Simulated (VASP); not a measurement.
# CsInCl3 (Fm-3m) in VASP: further runs

Runs on CsInCl3. Level: PBEsol+D3(BJ). Tasks: single point.

All numbers are computed with VASP 6.6.1; they aren't measurements. Logs are shortened: lines on timing, memory, paths and dates and some standing lists are left out, and cuts for length are marked.

### 1 The cell of the first run

It takes space group Fm-3m (No. 225, cubic). Conventional cell: a = 10.744 Å, b = 10.744 Å, c = 10.744 Å, α = 90.00°, β = 90.00°, γ = 90.00°. Cs (site symmetry -43m) has 12 Cl at 3.80 Å and 8 In at 4.65 Å within 5.0 Å. In (site symmetry m-3m) has 6 Cl at 2.85 Å within 3.8 Å. Within 3.3 Å of In (site symmetry m-3m) lie 6 Cl at 2.52 Å. Cl (site symmetry 4mm) has 2 In at 2.52 to 2.85 Å within 3.3 Å.

### 2 Single point, PBEsol+D3(BJ)

File INCAR:

```
SYSTEM = CsInCl3
PREC     = Accurate       ! precision mode
ENCUT    = 520            ! plane-wave cutoff, eV
EDIFF    = 1E-6           ! SCF threshold, eV
ISMEAR   = 0              ! smearing method
SIGMA    = 0.01           ! smearing width, eV
LREAL    = .FALSE.        ! projectors in reciprocal space
LASPH    = .TRUE.         ! aspherical terms in the spheres
NELM     = 60             ! most SCF steps
ALGO     = Normal         ! electronic algorithm
ISIF     = 2              ! what is computed and relaxed
LWAVE    = .FALSE.        ! write WAVECAR
LCHARG   = .TRUE.         ! write CHGCAR
GGA      = PS             ! functional
IVDW     = 12             ! dispersion correction
LELF     = .TRUE.         ! ELF
LVHAR    = .TRUE.       
NBANDS   = 54             ! bands
```

File KPOINTS:

```
regular mesh
0
G
  4 4 4
  0 0 0
```

File POSCAR:

```
CsInCl3
1.0
    0.0000000000      5.3721989141      5.3721989141
    5.3721989141      0.0000000000      5.3721989141
    5.3721989141      5.3721989141      0.0000000000
Cs In Cl
2 2 6
Direct
    0.7500000000      0.7500000000      0.7500000000
    0.2500000000      0.2500000000      0.2500000000
    0.5000000000      0.5000000000      0.5000000000
    0.0000000000      0.0000000000      0.0000000000
    0.7653805082      0.2346194918      0.2346194918
    0.2346194918      0.2346194918      0.7653805082
    0.2346194918      0.7653805082      0.7653805082
    0.2346194918      0.7653805082      0.2346194918
    0.7653805082      0.2346194918      0.7653805082
    0.7653805082      0.7653805082      0.2346194918
```

Potentials or basis: VASP PAW PBE potentials, release 64 (Cs_sv, In_d, Cl).

Launch:

```console
cat potpaw_PBE.64/Cs_sv/POTCAR potpaw_PBE.64/In_d/POTCAR potpaw_PBE.64/Cl/POTCAR > POTCAR
mpirun -np 1 vasp_std > vasp.out
```

OUTCAR:

```text
SYSTEM = CsInCl3
   PREC = Accurate
   ENCUT = 520
   EDIFF = 1E-6
   ISMEAR = 0
   LREAL = .FALSE.
   LASPH = .TRUE.
   NELM = 60
   ISIF = 2
   GGA = PS
   IVDW = 12
 IVDW          = 12

 ion  position               nearest neighbor table
   1  0.750  0.750  0.750-
   2  0.250  0.250  0.250-
   3  0.500  0.500  0.500-   5 2.85   6 2.85   7 2.85   8 2.85   9 2.85  10 2.85
   4  0.000  0.000  0.000-   5 2.52   6 2.52   7 2.52   8 2.52   9 2.52  10 2.52
   5  0.765  0.235  0.235-   4 2.52   3 2.85
   6  0.235  0.235  0.765-   4 2.52   3 2.85
   7  0.235  0.765  0.765-   4 2.52   3 2.85
   8  0.235  0.765  0.235-   4 2.52   3 2.85
   9  0.765  0.235  0.765-   4 2.52   3 2.85
  10  0.765  0.765  0.235-   4 2.52   3 2.85

  LATTYP: Found a face centered cubic cell.
 ALAT       =    10.7443978282

  Lattice vectors:

 A1 = (   0.0000000000,   5.3721989141,   5.3721989141)
 A2 = (   5.3721989141,   0.0000000000,   5.3721989141)
 A3 = (   5.3721989141,   5.3721989141,   0.0000000000)

Analysis of symmetry for initial positions (statically):
=====================================================================
 Subroutine PRICEL returns:
 Original cell was already a primitive cell.

 Routine SETGRP: Setting up the symmetry group for a
 face centered cubic supercell.

 Subroutine GETGRP returns: Found 48 space group operations
 (whereof 48 operations were pure point group operations)
 out of a pool of 48 trial point group operations.

The static configuration has the point symmetry O_h .

Analysis of symmetry for dynamics (positions and initial velocities):
=====================================================================
 Subroutine PRICEL returns:
 Original cell was already a primitive cell.

 Routine SETGRP: Setting up the symmetry group for a
 face centered cubic supercell.

 Subroutine GETGRP returns: Found 48 space group operations
 (whereof 48 operations were pure point group operations)
 out of a pool of 48 trial point group operations.

The dynamic configuration has the point symmetry O_h .

 Subroutine INISYM returns: Found 48 space group operations
 (whereof 48 operations are pure point group operations),
 and found     1 'primitive' translations

----------------------------------------------------------------------------------------

                                     Primitive cell

  volume of cell :     310.0889

  direct lattice vectors                    reciprocal lattice vectors
     0.000000000  5.372198914  5.372198914    -0.093071759  0.093071759  0.093071759
     5.372198914  0.000000000  5.372198914     0.093071759 -0.093071759  0.093071759
     5.372198914  5.372198914  0.000000000     0.093071759  0.093071759 -0.093071759

  length of vectors
     7.597436564  7.597436564  7.597436564     0.161205014  0.161205014  0.161205014

  position of ions in fractional coordinates (direct lattice)
     0.750000000  0.750000000  0.750000000
     0.250000000  0.250000000  0.250000000
     0.500000000  0.500000000  0.500000000
     0.000000000  0.000000000  0.000000000
     0.765380508  0.234619492  0.234619492
     0.234619492  0.234619492  0.765380508
     0.234619492  0.765380508  0.765380508
     0.234619492  0.765380508  0.234619492
     0.765380508  0.234619492  0.765380508
     0.765380508  0.765380508  0.234619492

  ion indices of the primitive-cell ions
   primitive index   ion index
                 1           1
                 2           2
                 3           3
                 4           4
                 5           5
                 6           6
                 7           7
                 8           8
                 9           9
                10          10

----------------------------------------------------------------------------------------

 KPOINTS: regular mesh

Automatic generation of k-mesh.
 Grid dimensions read from file:
 generate k-points for:    4    4    4

 Generating k-lattice:

  Cartesian coordinates                     Fractional coordinates (reciprocal lattice)
    -0.023267940  0.023267940  0.023267940     0.250000000  0.000000000  0.000000000
     0.023267940 -0.023267940  0.023267940     0.000000000  0.250000000  0.000000000
     0.023267940  0.023267940 -0.023267940     0.000000000  0.000000000  0.250000000

  Length of vectors
     0.040301254  0.040301254  0.040301254

  Shift w.r.t. Gamma in fractional coordinates (k-lattice)
     0.000000000  0.000000000  0.000000000

 Subroutine IBZKPT returns following result:
 ===========================================

 Found      8 irreducible k-points:

 Following reciprocal coordinates:
            Coordinates               Weight
  0.000000  0.000000  0.000000      1.000000
  0.250000  0.000000  0.000000      8.000000
  0.500000  0.000000  0.000000      4.000000
  0.250000  0.250000  0.000000      6.000000
  0.500000  0.250000  0.000000     24.000000
 -0.250000  0.250000  0.000000     12.000000
  0.500000  0.500000  0.000000      3.000000
 -0.250000  0.500000  0.250000      6.000000
   k-points           NKPTS =      8   k-points in BZ     NKDIM =      8   number of bands    NBANDS=     54
   number of dos      NEDOS =    301   number of ions     NIONS =     10
   total plane-waves  NPLWV = 216000
   dimension x,y,z NGX =    60 NGY =   60 NGZ =   60
   dimension x,y,z NGXF=   120 NGYF=  120 NGZF=  120
   ions per type =               2   2   6
   NGX,Y,Z   is equivalent  to a cutoff of  13.13, 13.13, 13.13 a.u.
   NGXF,Y,Z  is equivalent  to a cutoff of  26.26, 26.26, 26.26 a.u.
 SYSTEM =  CsInCl3
   PREC   = accura    normal or accurate (medium, high low for compatibility)
   ISTART =      0    job   : 0-new  1-cont  2-samecut
   ICHARG =      2    charge: 1-file 2-atom 10-const
   ISPIN  =      1    spin polarized calculation?
   LNONCOLLINEAR =      F non collinear calculations
   LSORBIT =      F    spin-orbit coupling
   LASPH  =      T    aspherical Exc in radial PAW
   ENCUT  =  520.0 eV  38.22 Ry    6.18 a.u.  14.13 14.13 14.13*2*pi/ulx,y,z
   NELM   =     60;   NELMIN=  2; NELMDL= -5     # of ELM steps
   EDIFF  = 0.1E-05   stopping-criterion for ELM
   LREAL  =      F    real-space projection
   EDIFFG = 0.1E-04   stopping-criterion for IOM
   NSW    =      0    number of steps for IOM
   IBRION =     -1    ionic relax: 0-MD 1-quasi-New 2-CG
   NFREE  =      0    steps in history (QN), initial steepest desc. (CG)
   ISIF   =      2    stress and relaxation
   ISYM   =      2    0-nonsym 1-usesym 2-fastsym
   POTIM  = 0.5000    time-step for ionic-motion
   TEBEG  =    0.0;   TEEND  =   0.0 temperature during run
   PSTRESS=    0.0 pullay stress
   NELECT =      86.0000    total number of electrons
   NUPDOWN=      -1.0000    fix difference up-down
   EMIN   =  10.00;   EMAX   =-10.00  energy-range for DOS
   EFERMI =   0.00;   METHOD = LEGACY
   ISMEAR =     0;   SIGMA  =   0.01  broadening in eV -4-tet -1-fermi 0-gaus
   EFERMI_NEDOS =   21; number of points for ismear=-14 and -15
   IALGO  =     38    algorithm
   IMIX   =      4    mixing-type and parameters
     AMIX     =   0.40;   BMIX     =  1.00
     AMIX_MAG =   1.60;   BMIX_MAG =  1.00
  volume/ion in A,a.u.               =      31.01       209.26
  Fermi-wavevector in a.u.,A,eV,Ry     =   1.067609  2.017488 15.507771  1.139789
  Thomas-Fermi vector in A             =   2.203231
   LORBIT       =      0    0 simple, 1 ext, 2 COOP (PROOUT), +10 PAW based schemes
   GGA     = PS    functional components
   LHFCALC =     F    Hartree Fock is set to
   AEXX    =    0.0000 exact exchange contribution
   IVDW    =    12    specifies the selected vdW correction
   LEPSILON=     F    determine dielectric tensor
   LRPA    =     F    only Hartree local field effects (RPA)
 non-spin polarized calculation
 Gauss-broadening in eV      SIGMA  =   0.01
  energy-cutoff  :      520.00
  volume of cell :      310.09
 maximum number of plane-waves:      8388
 NGX is ok and might be reduce to    60
   NGX = 29   NGY = 29   NGZ = 29

 number of electron      85.9999988 magnetization

 Free energy of the ion-electron system (eV)
  ---------------------------------------------------
  ext. energy  EPLUGINS =         0.00000000
  ---------------------------------------------------
  free energy    TOTEN  =       -34.30889434 eV

  energy without entropy =      -34.30889434  energy(sigma->0) =      -34.30889434

 E-fermi :   2.5393     XC(G=0):  -8.4707

 val. band max:        2.4590270436   @ k =  -0.2500   0.5000   0.2500
 cond. band min:       3.4227278213   @ k =   0.5000   0.0000   0.0000
 fundamental gap:      0.9637007778
 Fermi energy:         2.5393223528

 k-point     1 :       0.0000    0.0000    0.0000
  band No.  band energies     occupation
      1     -18.8525      2.00000
      2     -18.8402      2.00000
      3     -13.2972      2.00000
      4     -13.2972      2.00000
      5     -13.2248      2.00000
      6     -12.7027      2.00000
[... 46 lines left out ...]
     53       7.4405      0.00000
     54       7.5386      0.00000

 k-point     2 :       0.2500    0.0000    0.0000
  band No.  band energies     occupation
      1     -18.8503      2.00000
      2     -18.8416      2.00000
      3     -13.2922      2.00000
      4     -13.2922      2.00000
      5     -13.1889      2.00000
      6     -12.7592      2.00000
[... 46 lines left out ...]
     53       7.7375      0.00000
     54       7.8726      0.00000
[... 283 lines left out ...]
     53       8.2169      0.00000
     54       8.7172      0.00000

 k-point     8 :      -0.2500    0.5000    0.2500
  band No.  band energies     occupation
      1     -18.8454      2.00000
      2     -18.8454      2.00000
      3     -13.3284      2.00000
      4     -13.2895      2.00000
      5     -13.1583      2.00000
      6     -12.7801      2.00000
[... 46 lines left out ...]
     53       8.1723      0.00000
     54       8.2331      0.00000

------------------------ aborting loop because EDIFF is reached ----------------------------------------

 Edisp (eV)   -1.95459

 E8    (eV) :    -1.3208

  FORCE on cell =-STRESS in cart. coord.  units (eV):
  Direction    XX          YY          ZZ          XY          YZ          ZX
  --------------------------------------------------------------------------------------
  -------------------------------------------------------------------------------------
  Total      -0.22484    -0.22484    -0.22484    -0.00000    -0.00000     0.00000
  in kB      -1.16173    -1.16173    -1.16173    -0.00000    -0.00000     0.00000
  external pressure =       -1.16 kB  Pullay stress =        0.00 kB

 VOLUME and BASIS-vectors are now :
 -----------------------------------------------------------------------------
  energy-cutoff  :      520.00
  volume of cell :      310.09
      direct lattice vectors                 reciprocal lattice vectors
     0.000000000  5.372198914  5.372198914    -0.093071759  0.093071759  0.093071759
     5.372198914  0.000000000  5.372198914     0.093071759 -0.093071759  0.093071759
     5.372198914  5.372198914  0.000000000     0.093071759  0.093071759 -0.093071759

 POSITION                                       TOTAL-FORCE (eV/Angst)
 -----------------------------------------------------------------------------------
      8.05830      8.05830      8.05830        -0.000000      0.000000     -0.000000
      2.68610      2.68610      2.68610        -0.000000      0.000000      0.000000
      5.37220      5.37220      5.37220        -0.000000     -0.000000      0.000000
      0.00000      0.00000      0.00000        -0.000000      0.000000     -0.000000
      2.52085      5.37220      5.37220        -0.002433      0.000000      0.000000
      5.37220      5.37220      2.52085        -0.000000      0.000000     -0.002433
      8.22355      5.37220      5.37220         0.002433      0.000000      0.000000
      5.37220      2.52085      5.37220        -0.000000     -0.002433      0.000000
      5.37220      8.22355      5.37220        -0.000000      0.002433      0.000000
      5.37220      5.37220      8.22355        -0.000000      0.000000      0.002433
 -----------------------------------------------------------------------------------
    total drift:                               -0.000000     -0.000000      0.000000

  FREE ENERGIE OF THE ION-ELECTRON SYSTEM (eV)
  ---------------------------------------------------
  free  energy   TOTEN  =       -36.2634849392 eV

  energy  without entropy=      -36.2634849392  energy(sigma->0) =      -36.26348494
```

Wall time 5.6 min (1 thread of Oxide Virtual Turin-like, shared host); peak memory 0.53 GiB.

What came out:

| Item | Value |
| --- | --- |
| Free energy | -36.2635 eV |
| Pressure | -0.1 GPa |
| Band gap on the k mesh | 0.96 eV, indirect (least direct gap 1.65 eV) |
| Dispersion energy per atom | -0.195 eV |

Forces on the atoms (eV/Å):
```
Cs   0.000  0.000  0.000
Cs   0.000  0.000  0.000
In   0.000  0.000  0.000
In   0.000  0.000  0.000
Cl  -0.002  0.000  0.000
Cl   0.000  0.000 -0.002
Cl   0.002  0.000  0.000
Cl   0.000 -0.002  0.000
Cl   0.000  0.002  0.000
Cl   0.000  0.000  0.002
```

Caveat: three body term missing; the PAW data sets were made with another functional, which shifts forces and pressure a little; spin-orbit coupling is left out, which moves the levels of the heavy elements. A k mesh can miss the band edges.

### 3 Single point, PBEsol+D3(BJ)

This run uses another cell than the first one, of 33.46 Å³/atom, 1.079 times its volume.

File INCAR:

```
PREC = Accurate
ENCUT = 520
EDIFF = 1E-7
ISMEAR = 0
SIGMA = 0.01
LREAL = F
LASPH = T
NELM = 100
ALGO = Normal
ISIF = 2
LWAVE = F
LCHARG = F
GGA = PS
IVDW = 12
NBANDS = 54
```

File KPOINTS:

```
regular mesh
0
Gamma
  4 4 4
```

File POSCAR:

```
CsInCl3
1.0
    0.0000000000      5.5101534500      5.5101534500
    5.5101534500      0.0000000000      5.5101534500
    5.5101534500      5.5101534500      0.0000000000
Cs In Cl
2 2 6
Direct
    0.7500000000      0.7500000000      0.7500000000
    0.2500000000      0.2500000000      0.2500000000
    0.5000000000      0.5000000000      0.5000000000
    0.0000000000      0.0000000000      0.0000000000
    0.7698787100      0.2301212900      0.2301212900
    0.2301212900      0.2301212900      0.7698787100
    0.2301212900      0.7698787100      0.7698787100
    0.2301212900      0.7698787100      0.2301212900
    0.7698787100      0.2301212900      0.7698787100
    0.7698787100      0.7698787100      0.2301212900
```

Potentials or basis: VASP PAW PBE potentials, release 64 (Cs_sv, In_d, Cl).

Launch:

```console
cat potpaw_PBE.64/Cs_sv/POTCAR potpaw_PBE.64/In_d/POTCAR potpaw_PBE.64/Cl/POTCAR > POTCAR
mpirun -np 1 vasp_std > vasp.out
```

It took 5.5 min on 1 thread of Oxide Virtual Turin-like, shared host; peak memory 0.49 GiB.

The run converged. Its results:

```yaml
Free_energy: -36.1304 eV
Pressure: -1.5 GPa
Largest_force: 0.047 eV/Å
Band_gap_on_the_k_mesh: 1.48 eV, indirect (least direct gap 2.10 eV)
Dispersion_energy_per_atom: -0.181 eV
```

Forces in eV/Å, atoms in the order of the input:
```
Cs   0.000  0.000  0.000
Cs   0.000  0.000  0.000
In   0.000  0.000  0.000
In   0.000  0.000  0.000
Cl   0.047  0.000  0.000
Cl   0.000  0.000  0.047
Cl  -0.047  0.000  0.000
Cl   0.000  0.047  0.000
Cl   0.000 -0.047  0.000
Cl   0.000  0.000 -0.047
```

Levels at points of the mesh, in eV from the valence-band top:
| k point | band 41 | band 42 | band 43 | band 44 | band 45 | band 46 |
| --- | --- | --- | --- | --- | --- | --- |
| (0.00, 0.00, 0.00) | -1.77 | -1.77 | -1.77 | 3.21 | 3.21 | 3.21 |
| (0.50, 0.00, 0.00) | -1.93 | -1.92 | -0.63 | 1.48 | 4.47 | 4.47 |
| (0.50, 0.50, 0.00) | -2.15 | -1.78 | 0.00 | 2.75 | 3.87 | 3.87 |

Caveat: three body term missing; the PAW data sets were made with another functional, which shifts forces and pressure a little; spin-orbit coupling is left out, which moves the levels of the heavy elements. A hybrid or GW would open this gap; PBEsol tends to underestimate it.

### 4 Single point, PBEsol+D3(BJ)

This run uses another cell than the first one, of 33.46 Å³/atom, 1.079 times its volume.

File INCAR:

```
SYSTEM = CsInCl3
ALGO     = Normal         ! electronic algorithm
EDIFF    = 1E-6           ! SCF threshold, eV
ENCUT    = 520            ! plane-wave cutoff, eV
GGA      = PS             ! functional
ISIF     = 2              ! what is computed and relaxed
ISMEAR   = 0              ! smearing method
IVDW     = 12             ! dispersion correction
LASPH    = .TRUE.         ! aspherical terms in the spheres
LCHARG   = .TRUE.         ! write CHGCAR
LELF     = .TRUE.         ! ELF
LREAL    = .FALSE.        ! projectors in reciprocal space
LVHAR    = .TRUE.       
LWAVE    = .FALSE.        ! write WAVECAR
NBANDS   = 54             ! bands
NELM     = 60             ! most SCF steps
PREC     = Accurate       ! precision mode
SIGMA    = 0.01           ! smearing width, eV
```

File KPOINTS:

```
k-points
0
G
  4 4 4
  0 0 0
```

POSCAR is that of step 3.

Launch:

```console
cat potpaw_PBE.64/Cs_sv/POTCAR potpaw_PBE.64/In_d/POTCAR potpaw_PBE.64/Cl/POTCAR > POTCAR
mpirun -np 1 vasp_std > vasp.out
```

Wall time 5 min (1 thread of Oxide Virtual Turin-like, shared host); peak memory 0.51 GiB.

It converged, with:

```yaml
Free_energy: -36.1304 eV
Pressure: -1.5 GPa
Largest_force: 0.047 eV/Å
Band_gap_on_the_k_mesh: 1.48 eV, indirect (least direct gap 2.10 eV)
Dispersion_energy_per_atom: -0.181 eV
```

Forces in eV/Å, atoms in the order of the input:
```
Cs   0.000  0.000  0.000
Cs   0.000  0.000  0.000
In   0.000  0.000  0.000
In   0.000  0.000  0.000
Cl   0.047  0.000  0.000
Cl   0.000  0.000  0.047
Cl  -0.047  0.000  0.000
Cl   0.000  0.047  0.000
Cl   0.000 -0.047  0.000
Cl   0.000  0.000 -0.047
```

Levels at points of the mesh, in eV from the valence-band top:
```
           k point  band 41  band 42  band 43  band 44  band 45  band 46
(0.00, 0.00, 0.00)    -1.77    -1.77    -1.77     3.21     3.21     3.21
(0.50, 0.00, 0.00)    -1.93    -1.92    -0.63     1.48     4.47     4.47
(0.50, 0.50, 0.00)    -2.15    -1.78     0.00     2.75     3.87     3.87
```

Caveat: three body term missing; the PAW data sets were made with another functional, which shifts forces and pressure a little; spin-orbit coupling is left out, which moves the levels of the heavy elements. A k mesh can miss the band edges.
